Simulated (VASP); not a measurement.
# Settings for CaO: excitons by G0W0 and the Bethe-Salpeter equation

CaO, Fm-3m (no. 225), 2 atoms in the cell. PBE, G0W0 and BSE; PAW potentials Ca_sv_GW, O_GW (PBE set). VASP 6.6.1.

Wanted: first bright excitation within 0.05 eV; spectrum broadened by 0.3 eV (imaginary part of ε) within 12 %.

GW step before the BSE: G0W0.

POSCAR:
```
CaO
1.0
    0.0000000000      2.4035556960      2.4035556960
    2.4035556960      0.0000000000      2.4035556960
    2.4035556960      2.4035556960      0.0000000000
Ca O
1 1
Direct
    0.0000000000      0.0000000000      0.0000000000
    0.5000000000      0.5000000000      0.5000000000
```

The series start from Conduction bands in the pairs: 4; Valence bands in the pairs: 3; Largest pair energy, which also ends the spectrum (eV): 25; Grid for exchange-like terms: Normal; Cutoff of the response function (eV): 120; Bands in all (NBANDS): 68; Frequency points: 96; k mesh: 4 × 4 × 4. Each series keeps the choices made before it, and each single choice may use up half of a tolerance. Times cover all steps of a run.

## Conduction bands in the pairs

| Conduction bands in the pairs | First bright excitation (eV) | Spectrum broadened by 0.3 eV (imaginary part of ε), largest deviation against the largest value | Time (s) |
|---|---|---|---|
| 1 | 5.246 | 69 % | 26 |
| 2 | 5.221 | 56 % | 27 |
| 4 | 5.218 | 39 % | 34 |
| 8 (reference) | 5.215 | 0 % | 35 |

Chosen: 8; the next looser run is off by more than half of the tolerance, so convergence isn't shown beyond this value.

## Valence bands in the pairs

| Valence bands in the pairs | First bright excitation (eV) | Spectrum broadened by 0.3 eV (imaginary part of ε), largest deviation against the largest value | Time (s) |
|---|---|---|---|
| 1 | 5.232 | 48 % | 30 |
| 2 | 5.224 | 17 % | 34 |
| 3 | 5.215 | 0.23 % | 35 |
| 4 | 5.215 | 0 % | 39 |
| 6 (reference) | 5.215 | 0 % | 42 |

Chosen: 3, the loosest value from which every tighter one stays within half of the tolerance.

## Largest pair energy, which also ends the spectrum (eV)

| Largest pair energy, which also ends the spectrum (eV) | First bright excitation (eV) | Spectrum broadened by 0.3 eV (imaginary part of ε), largest deviation against the largest value | Time (s) |
|---|---|---|---|
| 9 | 5.243 | 72 % | 29 |
| 13 | 5.219 | 26 % | 36 |
| 18 | 5.216 | 11 % | 38 |
| 25 (reference) | 5.215 | 0 % | 35 |

Chosen: 25; the next looser run is off by more than half of the tolerance, so convergence isn't shown beyond this value.

## Grid for exchange-like terms

| Grid for exchange-like terms | First bright excitation (eV) | Spectrum broadened by 0.3 eV (imaginary part of ε), largest deviation against the largest value | Time (s) |
|---|---|---|---|
| Normal | 5.215 | 0 % | 35 |
| Fast | 5.215 | 0.015 % | 31 |

Chosen: Normal; no other choice that stays within half of the tolerance saves 30 % of the time.

## Cutoff of the response function (eV)

| Cutoff of the response function (eV) | First bright excitation (eV) | Spectrum broadened by 0.3 eV (imaginary part of ε), largest deviation against the largest value | Time (s) |
|---|---|---|---|
| 50 | 4.962 | 37 % | 37 |
| 80 | 5.085 | 22 % | 41 |
| 120 | 5.215 | 9.3 % | 35 |
| 160 (reference) | 5.272 | 0 % | 43 |

Chosen: 160; the next looser run is off by more than half of the tolerance, so convergence isn't shown beyond this value.

## Bands in all (NBANDS)

| Bands in all (NBANDS) | First bright excitation (eV) | Spectrum broadened by 0.3 eV (imaginary part of ε), largest deviation against the largest value | Time (s) |
|---|---|---|---|
| 32 | 5.221 | 5.2 % | 36 |
| 48 | 5.229 | 6.3 % | 43 |
| 68 | 5.272 | 3.5 % | 43 |
| 108 (reference) | 5.310 | 0 % | 54 |

Chosen: 108; the next looser run is off by more than half of the tolerance, so convergence isn't shown beyond this value.

## Frequency points

| Frequency points | First bright excitation (eV) | Spectrum broadened by 0.3 eV (imaginary part of ε), largest deviation against the largest value | Time (s) |
|---|---|---|---|
| 32 | 5.316 | 1.3 % | 51 |
| 64 | 5.309 | 1.4 % | 47 |
| 96 | 5.310 | 0.87 % | 54 |
| 128 (reference) | 5.320 | 0 % | 54 |

Chosen: 32.

## k mesh

| k mesh | First bright excitation (eV) | Spectrum broadened by 0.3 eV (imaginary part of ε), largest deviation against the largest value |
|---|---|---|
| 2 × 2 × 2 | 4.443 | 448 % |
| 4 × 4 × 4 | 5.316 | 55 % |
| 6 × 6 × 6 | 5.605 | 37 % |
| 8 × 8 × 8 (reference) | 5.749 | 0 % |

Chosen: 8 × 8 × 8; the next looser run is off by more than half of the tolerance, so convergence isn't shown beyond this value.

A joint check of all choices isn't shown.

## The input

INCAR.step1:
```
PREC = Accurate ; ENCUT = 420
ISMEAR = 0 ; SIGMA = 0.02
EDIFF = 1E-8 ; LASPH = True
KPAR = 4 ; LWAVE = True
LCHARG = False
```

INCAR.step2, as INCAR.step1 but for:
```
- EDIFF = 1E-8
+ EDIFF = 1E-7
+ ALGO = Exact
+ NELM = 1
+ LOPTICS = True
+ ISTART = 1
+ NBANDS = 108
+ NEDOS = 2000
```

INCAR.step3:
```
PREC = Accurate ; ENCUT = 420
ISMEAR = 0 ; SIGMA = 0.02
LASPH = True ; KPAR = 4
LWAVE = True ; LCHARG = False
ALGO = EVGW0 ; NELMGW = 1
ISTART = 1 ; NBANDS = 108
ENCUTGW = 160 ; NOMEGA = 32
OMEGAMAX = 20 ; NBANDSGW = 24
PRECFOCK = Fast
```

INCAR.step4:
```
PREC = Accurate ; ENCUT = 420
ISMEAR = 0 ; SIGMA = 0.02
LASPH = True ; KPAR = 4
LWAVE = False ; LCHARG = False
ALGO = BSE ; NBANDS = 108
NBANDSO = 3 ; NBANDSV = 8
IBSE = 2 ; NBSEEIG = 4
ENCUTGW = 160 ; PRECFOCK = Normal
ANTIRES = 0 ; OMEGAMAX = 25
CSHIFT = 0.15 ; NOMEGA = 1000
ISTART = 1
```

KPOINTS:
```
Automatic mesh
0
Gamma
  8 8 8
  0 0 0
```

Commands (each step's output is kept before the next begins):
```
cat potpaw_PBE.64/Ca_sv_GW/POTCAR potpaw_PBE.64/O_GW/POTCAR > POTCAR
cp INCAR.step1 INCAR
mpirun -np 4 vasp_std > vasp.out
cp INCAR.step2 INCAR
mpirun -np 4 vasp_std > vasp.out
cp INCAR.step3 INCAR
mpirun -np 4 vasp_std > vasp.out
cp INCAR.step4 INCAR
mpirun -np 4 vasp_std > vasp.out
```

Limits: The 8×8×8 mesh is coarse for a spectrum: peaks stand apart that a denser mesh merges; bands, mesh and cutoff of the G0W0 step are small, so absolute energies aren't converged; the pairs hold 3 valence and 8 conduction bands, and what lies beyond is missing from ε; spectra are compared up to 20 eV.

The chosen input took VASP 6.6.1 2390 s on 4 cores (Intel Xeon Platinum 8259CL @ 2.50GHz (Skylake/Cascade Lake)), a shared host.

## An input that fails: no orbital derivatives

VASP's message: WAVEDER is missing or contains insufficient number of bands for this calculation, which will result in incorrect transitions and dielectric function. You should redo the groundstate calculation with LOPTICS = .TRUE. If you wish to proceed anyway, you can set IDIOT = ….

Changes against the starting input:
```
(step 2)
- LOPTICS = True
```
